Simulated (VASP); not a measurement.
# Si (I4_1/amd) in VASP: notebook

Si is run at these levels: PBE; tasks: single point.

All numbers are computed with VASP 6.6.1; they aren't measurements. Logs are shortened: lines on timing, memory, paths and dates and some standing lists are left out, and cuts for length are marked.

## Step 1: The cell of the first run

It takes space group I4_1/amd (No. 141, tetragonal). The conventional cell has a = 4.814 Å, b = 4.814 Å, c = 2.619 Å, α = 90.00°, β = 90.00°, γ = 90.00°. Si (site symmetry -4m2) has 10 Si at 2.49 to 3.11 Å within 3.3 Å.

## Step 2: Single point, PBE (strain +0.015 along x and y, -0.015 along z)

Contents of INCAR:

```
SYSTEM = Si
PREC = Accurate ; ENCUT = 520
EDIFF = 1E-6 ; ISMEAR = 0
SIGMA = 0.15 ; LREAL = .FALSE.
LASPH = .TRUE. ; NELM = 80
ALGO = Normal ; ISIF = 2
LWAVE = .FALSE. ; LCHARG = .TRUE.
GGA = PE ; LELF = .TRUE.
LVHAR = .TRUE. ; NBANDS = 11
```

Contents of KPOINTS:

```
regular mesh
0
G
  20 20 20
  0 0 0
```

Contents of POSCAR:

```
Si
1.0
   -2.4069428891      2.4069428891      1.3093264091
    2.4069428891     -2.4069428891      1.3093264091
    2.4069428891      2.4069428891     -1.3093264091
Si
2
Direct
    0.2500000000      0.7500000000      0.5000000000
    0.5000000000      0.5000000000      0.0000000000
```

Potentials or basis: VASP PAW PBE potentials, release 64 (Si).

Command:

```console
> cat potpaw_PBE.64/Si/POTCAR > POTCAR
> mpirun -np 1 vasp_std > vasp.out
```

OUTCAR:

```text
SYSTEM = Si
   PREC = Accurate
   ENCUT = 520
   EDIFF = 1E-6
   ISMEAR = 0
   LREAL = .FALSE.
   LASPH = .TRUE.
   NELM = 80
   ISIF = 2
   GGA = PE

 ion  position               nearest neighbor table
   1  0.250  0.750  0.500-   2 2.49   2 2.49   2 2.49   2 2.49   2 3.11   2 3.11   2 3.11   2 3.11

   2  0.500  0.500  0.000-   1 2.49   1 2.49   1 2.49   1 2.49   1 3.11   1 3.11   1 3.11   1 3.11

  LATTYP: Found a body centered tetragonal cell.
 ALAT       =     4.8138857782
 C/A-ratio  =     0.5439790097

  Lattice vectors:

 A1 = (  -2.4069428891,   2.4069428891,   1.3093264091)
 A2 = (   2.4069428891,  -2.4069428891,   1.3093264091)
 A3 = (   2.4069428891,   2.4069428891,  -1.3093264091)

Analysis of symmetry for initial positions (statically):
=====================================================================
 Subroutine PRICEL returns:
 Original cell was already a primitive cell.

 Routine SETGRP: Setting up the symmetry group for a
 body centered tetragonal supercell.

 Subroutine GETGRP returns: Found 16 space group operations
 (whereof  8 operations were pure point group operations)
 out of a pool of 16 trial point group operations.

The static configuration has the point symmetry D_2d.
 The point group associated with its full space group is D_4h.

Analysis of symmetry for dynamics (positions and initial velocities):
=====================================================================
 Subroutine PRICEL returns:
 Original cell was already a primitive cell.

 Routine SETGRP: Setting up the symmetry group for a
 body centered tetragonal supercell.

 Subroutine GETGRP returns: Found 16 space group operations
 (whereof  8 operations were pure point group operations)
 out of a pool of 16 trial point group operations.

The dynamic configuration has the point symmetry D_2d.
 The point group associated with its full space group is D_4h.

 Subroutine INISYM returns: Found 16 space group operations
 (whereof  8 operations are pure point group operations),
 and found     1 'primitive' translations

----------------------------------------------------------------------------------------

                                     Primitive cell

  volume of cell :      30.3417

  direct lattice vectors                    reciprocal lattice vectors
    -2.406942889  2.406942889  1.309326409     0.000000000  0.207732390  0.381875747
     2.406942889 -2.406942889  1.309326409     0.207732390  0.000000000  0.381875747
     2.406942889  2.406942889 -1.309326409     0.207732390  0.207732390  0.000000000

  length of vectors
     3.647065092  3.647065092  3.647065092     0.434720407  0.434720407  0.293777964

  position of ions in fractional coordinates (direct lattice)
     0.250000000  0.750000000  0.500000000
     0.500000000  0.500000000  0.000000000

  ion indices of the primitive-cell ions
   primitive index   ion index
                 1           1
                 2           2

----------------------------------------------------------------------------------------

 KPOINTS: regular mesh

Automatic generation of k-mesh.
 Grid dimensions read from file:
 generate k-points for:   20   20   20

 Generating k-lattice:

  Cartesian coordinates                     Fractional coordinates (reciprocal lattice)
     0.000000000  0.010386620  0.019093787     0.050000000  0.000000000 -0.000000000
     0.010386620  0.000000000  0.019093787     0.000000000  0.050000000 -0.000000000
     0.010386620  0.010386620  0.000000000     0.000000000  0.000000000  0.050000000

  Length of vectors
     0.021736020  0.021736020  0.014688898

  Shift w.r.t. Gamma in fractional coordinates (k-lattice)
     0.000000000  0.000000000  0.000000000

 Subroutine IBZKPT returns following result:
 ===========================================

 Found    641 irreducible k-points:

 Following reciprocal coordinates:
            Coordinates               Weight
  0.000000  0.000000  0.000000      1.000000
  0.050000  0.000000  0.000000      8.000000
  0.100000 -0.000000  0.000000      8.000000
  0.150000  0.000000  0.000000      8.000000
  0.200000 -0.000000  0.000000      8.000000
  0.250000 -0.000000  0.000000      8.000000
[... 16 lines left out ...]
 -0.400000  0.050000  0.000000     16.000000
 -0.350000  0.050000 -0.000000     16.000000
 [... further k-points ...]
   k-points           NKPTS =    641   k-points in BZ     NKDIM =    641   number of bands    NBANDS=     11
   number of dos      NEDOS =    301   number of ions     NIONS =      2
   total plane-waves  NPLWV =  21952
   dimension x,y,z NGX =    28 NGY =   28 NGZ =   28
   dimension x,y,z NGXF=    56 NGYF=   56 NGZF=   56
   ions per type =               2
   NGX,Y,Z   is equivalent  to a cutoff of  12.76, 12.76, 12.76 a.u.
   NGXF,Y,Z  is equivalent  to a cutoff of  25.53, 25.53, 25.53 a.u.
 SYSTEM =  Si
   PREC   = accura    normal or accurate (medium, high low for compatibility)
   ISTART =      0    job   : 0-new  1-cont  2-samecut
   ICHARG =      2    charge: 1-file 2-atom 10-const
   ISPIN  =      1    spin polarized calculation?
   LNONCOLLINEAR =      F non collinear calculations
   LSORBIT =      F    spin-orbit coupling
   LASPH  =      T    aspherical Exc in radial PAW
   ENCUT  =  520.0 eV  38.22 Ry    6.18 a.u.   6.78  6.78  6.78*2*pi/ulx,y,z
   NELM   =     80;   NELMIN=  2; NELMDL= -5     # of ELM steps
   EDIFF  = 0.1E-05   stopping-criterion for ELM
   LREAL  =      F    real-space projection
   EDIFFG = 0.1E-04   stopping-criterion for IOM
   NSW    =      0    number of steps for IOM
   IBRION =     -1    ionic relax: 0-MD 1-quasi-New 2-CG
   NFREE  =      0    steps in history (QN), initial steepest desc. (CG)
   ISIF   =      2    stress and relaxation
   ISYM   =      2    0-nonsym 1-usesym 2-fastsym
   POTIM  = 0.5000    time-step for ionic-motion
   TEBEG  =    0.0;   TEEND  =   0.0 temperature during run
   PSTRESS=    0.0 pullay stress
   NELECT =       8.0000    total number of electrons
   NUPDOWN=      -1.0000    fix difference up-down
   EMIN   =  10.00;   EMAX   =-10.00  energy-range for DOS
   EFERMI =   0.00;   METHOD = LEGACY
   ISMEAR =     0;   SIGMA  =   0.15  broadening in eV -4-tet -1-fermi 0-gaus
   EFERMI_NEDOS =   21; number of points for ismear=-14 and -15
   IALGO  =     38    algorithm
   IMIX   =      4    mixing-type and parameters
     AMIX     =   0.40;   BMIX     =  1.00
     AMIX_MAG =   1.60;   BMIX_MAG =  1.00
  volume/ion in A,a.u.               =      15.17       102.38
  Fermi-wavevector in a.u.,A,eV,Ry     =   1.049764  1.983766 14.993680  1.102004
  Thomas-Fermi vector in A             =   2.184740
   LORBIT       =      0    0 simple, 1 ext, 2 COOP (PROOUT), +10 PAW based schemes
   GGA     = PE    functional components
   LHFCALC =     F    Hartree Fock is set to
   AEXX    =    0.0000 exact exchange contribution
   IVDW    =     0    specifies the selected vdW correction
   LEPSILON=     F    determine dielectric tensor
   LRPA    =     F    only Hartree local field effects (RPA)
 non-spin polarized calculation
 Gauss-broadening in eV      SIGMA  =   0.15
  energy-cutoff  :      520.00
  volume of cell :       30.34
 maximum number of plane-waves:       831
   NGX = 13   NGY = 13   NGZ = 13

 number of electron       7.9999999 magnetization

 Free energy of the ion-electron system (eV)
  ---------------------------------------------------
  ext. energy  EPLUGINS =         0.00000000
  ---------------------------------------------------
  free energy    TOTEN  =       -10.26843365 eV

  energy without entropy =      -10.26036898  energy(sigma->0) =      -10.26440131

 E-fermi :   9.2050     XC(G=0): -10.9254

 val. band max:        9.2042813786   @ k =  -0.1500  -0.4500   0.0500
 cond. band min:       9.2172113098   @ k =   0.3500   0.1500   0.0000
 fundamental gap:      0.0129299311
 Fermi energy:         9.2049733037

 k-point     1 :       0.0000    0.0000    0.0000
  band No.  band energies     occupation
      1      -4.5708      2.00000
      2       6.6293      2.00000
      3       6.6293      2.00000
      4       6.9721      2.00000
      5      10.7247      0.00000
      6      16.8455      0.00000
      7      18.0049      0.00000
      8      18.0049      0.00000
      9      18.8361      0.00000
     10      19.3263      0.00000
     11      19.9626      0.00000

 k-point     2 :       0.0500    0.0000    0.0000
  band No.  band energies     occupation
      1      -4.5027      2.00000
      2       6.2558      2.00000
      3       6.6014      2.00000
      4       7.4634      2.00000
      5      10.8784      0.00000
      6      16.3839      0.00000
      7      17.5762      0.00000
      8      17.9581      0.00000
      9      18.0767      0.00000
     10      19.4624      0.00000
     11      20.4578      0.00000

 k-point     3 :       0.1000   -0.0000    0.0000
  band No.  band energies     occupation
      1      -4.2985      2.00000
      2       5.8702      2.00000
      3       6.5384      2.00000
      4       8.1967      2.00000
      5      11.3162      0.00000
      6      15.4106      0.00000
      7      16.0314      0.00000
      8      17.5070      0.00000
      9      17.7029      0.00000
     10      18.9127      0.00000
     11      20.6707      0.00000

 k-point     4 :       0.1500    0.0000    0.0000
  band No.  band energies     occupation
      1      -3.9588      2.00000
      2       5.6011      2.00000
      3       6.4838      2.00000
      4       9.0183      1.92151
      5      11.9837      0.00000
      6      14.0573      0.00000
      7      14.5444      0.00000
      8      16.6040      0.00000
      9      16.9758      0.00000
     10      18.2635      0.00000
     11      20.0691      0.00000

 k-point     5 :       0.2000   -0.0000    0.0000
  band No.  band energies     occupation
      1      -3.4844      2.00000
      2       5.4548      2.00000
      3       6.4763      2.00000
      4       9.7980      0.00000
      5      12.4782      0.00000
      6      12.8001      0.00000
      7      13.3018      0.00000
      8      15.7964      0.00000
      9      15.9068      0.00000
     10      17.5113      0.00000
     11      20.0963      0.00000
[... 211 lines left out ...]
 k-point    21 :       0.5000    0.0500    0.0000
  band No.  band energies     occupation
      1       1.1024      2.00000
      2       3.2354      2.00000
      3       6.2146      2.00000
      4       7.3862      2.00000
      5       8.4158      2.00000
      6      10.8450      0.00000
      7      13.2656      0.00000
      8      15.1463      0.00000
      9      17.8291      0.00000
     10      20.5144      0.00000
     11      20.5957      0.00000

 k-point    22 :      -0.4500    0.0500   -0.0000
  band No.  band energies     occupation
      1      -0.0109      2.00000
      2       4.5541      2.00000
      3       5.8009      2.00000
      4       7.1533      2.00000
      5       9.0715      1.79184
      6      11.4944      0.00000
      7      13.3739      0.00000
      8      15.0689      0.00000
      9      16.9100      0.00000
     10      19.2150      0.00000
     11      21.7500      0.00000

 k-point    23 :      -0.4000    0.0500    0.0000
  band No.  band energies     occupation
      1      -1.0283      2.00000
      2       5.1102      2.00000
      3       6.3551      2.00000
      4       6.8934      2.00000
      5       9.9259      0.00000
      6      12.3246      0.00000
      7      13.6025      0.00000
      8      14.4447      0.00000
      9      16.5408      0.00000
     10      17.7787      0.00000
     11      21.4368      0.00000

 k-point    24 :      -0.3500    0.0500   -0.0000
  band No.  band energies     occupation
      1      -1.9244      2.00000
      2       4.9275      2.00000
      3       6.5774      2.00000
      4       7.9571      2.00000
      5      10.8858      0.00000
      6      13.1218      0.00000
      7      13.3909      0.00000
      8      14.1170      0.00000
      9      16.3635      0.00000
     10      16.9066      0.00000
     11      20.7746      0.00000

 [... further k-points ...]
[... 5 lines left out ...]
  --------------------------------------------------------------------------------------
  -------------------------------------------------------------------------------------
  Total        0.1227840      0.1227840      0.3973438      0.0000000     -0.0000000      0.0000000
  in kB        6.4835512      6.4835512     20.9815470      0.0000000     -0.0000000      0.0000000
  external PRESSURE =      11.3162165 kB  Pullay stress =       0.0000000 kB

 VOLUME and BASIS-vectors are now :
 -----------------------------------------------------------------------------
  energy-cutoff  :      520.00
  volume of cell :       30.34
      direct lattice vectors                 reciprocal lattice vectors
    -2.406942889  2.406942889  1.309326409     0.000000000  0.207732390  0.381875747
     2.406942889 -2.406942889  1.309326409     0.207732390  0.000000000  0.381875747
     2.406942889  2.406942889 -1.309326409     0.207732390  0.207732390  0.000000000

 POSITION                                       TOTAL-FORCE (eV/Angst)
 -----------------------------------------------------------------------------------
      2.40694     -0.00000      0.65466         0.000000     -0.000000     -0.000000
      0.00000      0.00000      1.30933        -0.000000      0.000000      0.000000
 -----------------------------------------------------------------------------------
    total drift:                                0.000000      0.000000      0.000000

  FREE ENERGIE OF THE ION-ELECTRON SYSTEM (eV)
  ---------------------------------------------------
  free  energy   TOTEN  =       -10.2684336545 eV

  energy  without entropy=      -10.2603689755  energy(sigma->0) =      -10.26440131
```

It took 5.2 min on 1 thread of AMD EPYC 7R13, shared host; peak memory 0.25 GiB.

What came out:

```
Free energy            : -10.2684 eV
Pressure               : 1.1 GPa
Band gap on the k mesh : zero (band 4 reaches 11.39 eV, above the bottom of band 5 at 5.05 eV)
```

Caveat: the cell differs from its parent crystal (strain +0.015 along x and y, -0.015 along z).

## Step 3: Single point, PBE (strain +0.000 along x and y, +0.015 along z)

Contents of INCAR:

```
SYSTEM = Si
ALGO     = Normal         ! electronic algorithm
EDIFF    = 1E-6           ! SCF threshold, eV
ENCUT    = 520            ! plane-wave cutoff, eV
GGA      = PE             ! functional
ISIF     = 2              ! what is computed and relaxed
ISMEAR   = 0              ! smearing method
LASPH    = .TRUE.         ! aspherical terms in the spheres
LCHARG   = .FALSE.        ! write CHGCAR
LREAL    = .FALSE.        ! projectors in reciprocal space
LWAVE    = .FALSE.        ! write WAVECAR
NBANDS   = 11             ! bands
NELM     = 100            ! most SCF steps
PREC     = Accurate       ! precision mode
SIGMA    = 0.15           ! smearing width, eV
```

Contents of KPOINTS:

```
k-points
0
G
  20 20 20
  0 0 0
```

Contents of POSCAR:

```
Si
1.0
   -2.3713723045      2.3713723045      1.3492043707
    2.3713723045     -2.3713723045      1.3492043707
    2.3713723045      2.3713723045     -1.3492043707
Si
2
Direct
    0.2500000000      0.7500000000      0.5000000000
    0.5000000000      0.5000000000      0.0000000000
```

Potentials or basis: VASP PAW PBE potentials, release 64 (Si).

Command:

```console
> cat potpaw_PBE.64/Si/POTCAR > POTCAR
> mpirun -np 1 vasp_std > vasp.out
```

Wall time 4.2 min (1 thread of AMD EPYC 7R13, shared host); peak memory 0.25 GiB.

It converged, with:

```
Free energy            : -10.2634 eV
Pressure               : 1.6 GPa
Band gap on the k mesh : zero (band 4 reaches 11.82 eV, above the bottom of band 5 at 5.02 eV)
```

Stress tensor (GPa, compression positive):
```
 2.70  0.00  0.00
 0.00  2.70  0.00
 0.00  0.00 -0.47
```

Levels at points of the mesh, in eV from the Fermi level:
```
           k point  band 1  band 2  band 3  band 4  band 5  band 6  band 7  band 8
(0.00, 0.00, 0.00)  -13.79   -2.35   -2.35   -1.59    1.65    7.31    8.68    9.08
(0.50, 0.00, 0.00)   -7.85   -6.89   -2.05   -1.91   -1.54    1.06    4.55    5.50
(0.50, 0.50, 0.00)  -10.63  -10.63    0.48    0.48    2.89    2.89    7.72    7.72
(0.50, 0.50, 0.50)   -8.14   -8.14   -6.76   -6.76    5.12    5.12   13.27   13.27
```

Caveat: the cell differs from its parent crystal (strain +0.000 along x and y, +0.015 along z).

## Step 4: Single point, PBE (strain +0.000 along x and y, +0.030 along z)

Contents of INCAR:

```
SYSTEM = Si
PREC = Accurate ; ENCUT = 520
EDIFF = 1E-6 ; ISMEAR = 0
SIGMA = 0.15 ; LREAL = .FALSE.
LASPH = .TRUE. ; NELM = 100
ALGO = Normal ; ISIF = 2
LWAVE = .FALSE. ; LCHARG = .TRUE.
GGA = PE ; LELF = .TRUE.
LVHAR = .TRUE. ; NBANDS = 11
```

Contents of KPOINTS:

```
regular mesh
0
G
  20 20 20
  0 0 0
```

Contents of POSCAR:

```
Si
1.0
   -2.3713723045      2.3713723045      1.3691433516
    2.3713723045     -2.3713723045      1.3691433516
    2.3713723045      2.3713723045     -1.3691433516
Si
2
Direct
    0.2500000000      0.7500000000      0.5000000000
    0.5000000000      0.5000000000      0.0000000000
```

Command:

```console
> cat potpaw_PBE.64/Si/POTCAR > POTCAR
> mpirun -np 1 vasp_std > vasp.out
```

Run time: 4 min. Hardware: 1 thread of AMD EPYC 7R13, shared host; peak memory 0.26 GiB.

The run converged. Its results:

| Item | Value |
| --- | --- |
| Free energy | -10.2593 eV |
| Pressure | 0.3 GPa |
| Band gap on the k mesh | zero (band 4 reaches 11.74 eV, above the bottom of band 5 at 4.90 eV) |

Stress tensor (GPa, compression positive):
```
 1.65  0.00  0.00
 0.00  1.65  0.00
 0.00  0.00 -2.40
```

Levels at points of the mesh, in eV from the Fermi level:
| k point | band 1 | band 2 | band 3 | band 4 | band 5 | band 6 | band 7 | band 8 | band 9 |
| --- | --- | --- | --- | --- | --- | --- | --- | --- | --- |
| (0.00, 0.00, 0.00) | -13.67 | -2.25 | -2.25 | -1.44 | 1.76 | 7.09 | 8.27 | 9.00 | 9.00 |
| (0.50, 0.00, 0.00) | -7.92 | -6.86 | -1.98 | -1.96 | -1.57 | 1.09 | 4.52 | 5.49 | 9.33 |
| (0.50, 0.50, 0.00) | -10.50 | -10.50 | 0.57 | 0.57 | 3.02 | 3.02 | 7.34 | 7.34 | 8.73 |
| (0.50, 0.50, 0.50) | -8.01 | -8.01 | -6.65 | -6.65 | 4.76 | 4.76 | 13.17 | 13.17 | 13.96 |

Caveat: the cell differs from its parent crystal (strain +0.000 along x and y, +0.030 along z).

## Step 5: Single point, PBE (strain +0.030 along x and y, -0.030 along z)

Contents of INCAR:

```
PREC = Accurate
ENCUT = 520
EDIFF = 1E-6
ISMEAR = 0
SIGMA = 0.15
LREAL = F
LASPH = T
NELM = 60
ALGO = Normal
ISIF = 2
LWAVE = F
LCHARG = T
GGA = PE
LELF = T
LVHAR = T
NBANDS = 11
```

Contents of KPOINTS:

```
regular mesh
0
Gamma
  20 20 20
```

Contents of POSCAR:

```
Si
1.0
   -2.4425134736      2.4425134736      1.2893874282
    2.4425134736     -2.4425134736      1.2893874282
    2.4425134736      2.4425134736     -1.2893874282
Si
2
Direct
    0.2500000000      0.7500000000      0.5000000000
    0.5000000000      0.5000000000      0.0000000000
```

Command:

```console
> cat potpaw_PBE.64/Si/POTCAR > POTCAR
> mpirun -np 1 vasp_std > vasp.out
```

Run time: 3.7 min. Hardware: 1 thread of AMD EPYC 7R13, shared host; peak memory 0.26 GiB.

It converged, with:

| Item | Value |
| --- | --- |
| Free energy | -10.2589 eV |
| Pressure | -0.4 GPa |
| Band gap on the k mesh | zero (band 4 reaches 10.86 eV, above the bottom of band 5 at 4.97 eV) |

Stress tensor (GPa, compression positive):
```
-1.75  0.00  0.00
 0.00 -1.75  0.00
 0.00  0.00  2.34
```

Levels at points of the mesh, in eV from the Fermi level:
| k point | band 1 | band 2 | band 3 | band 4 | band 5 | band 6 | band 7 | band 8 |
| --- | --- | --- | --- | --- | --- | --- | --- | --- |
| (0.00, 0.00, 0.00) | -13.65 | -2.71 | -2.70 | -2.70 | 1.49 | 7.66 | 8.40 | 8.40 |
| (0.50, 0.00, 0.00) | -7.17 | -6.52 | -2.25 | -1.50 | -1.42 | 1.27 | 4.39 | 5.39 |
| (0.50, 0.50, 0.00) | -10.68 | -10.68 | 0.06 | 0.06 | 2.04 | 2.04 | 9.28 | 9.28 |
| (0.50, 0.50, 0.50) | -8.53 | -8.53 | -6.75 | -6.75 | 6.80 | 6.80 | 12.17 | 12.17 |

Caveat: the cell differs from its parent crystal (strain +0.030 along x and y, -0.030 along z).

## Step 6: Overview

| cell | gap on the mesh (eV) | pressure (GPa) |
| --- | --- | --- |
| a = 3.647 Å, angles 97.4, 97.4, 137.9°, 2 atoms | none | 1.1 |
| a = 3.615 Å, angles 98.0, 98.0, 136.2°, 2 atoms | none | 1.6 |
| a = 3.622 Å, angles 98.2, 98.2, 135.6°, 2 atoms | none | 0.3 |
| a = 3.687 Å, angles 97.0, 97.0, 139.1°, 2 atoms | none | -0.4 |

Alike in all rows: task single point; level PBE; potentials or basis VASP PAW PBE potentials, release 64 (Si); no spin polarisation; k mesh 20 × 20 × 20; cutoff (eV) 520; smearing gaussian 0.15 eV.

Total energies depend on the potentials used, so only differences within one code and one set of settings carry meaning.
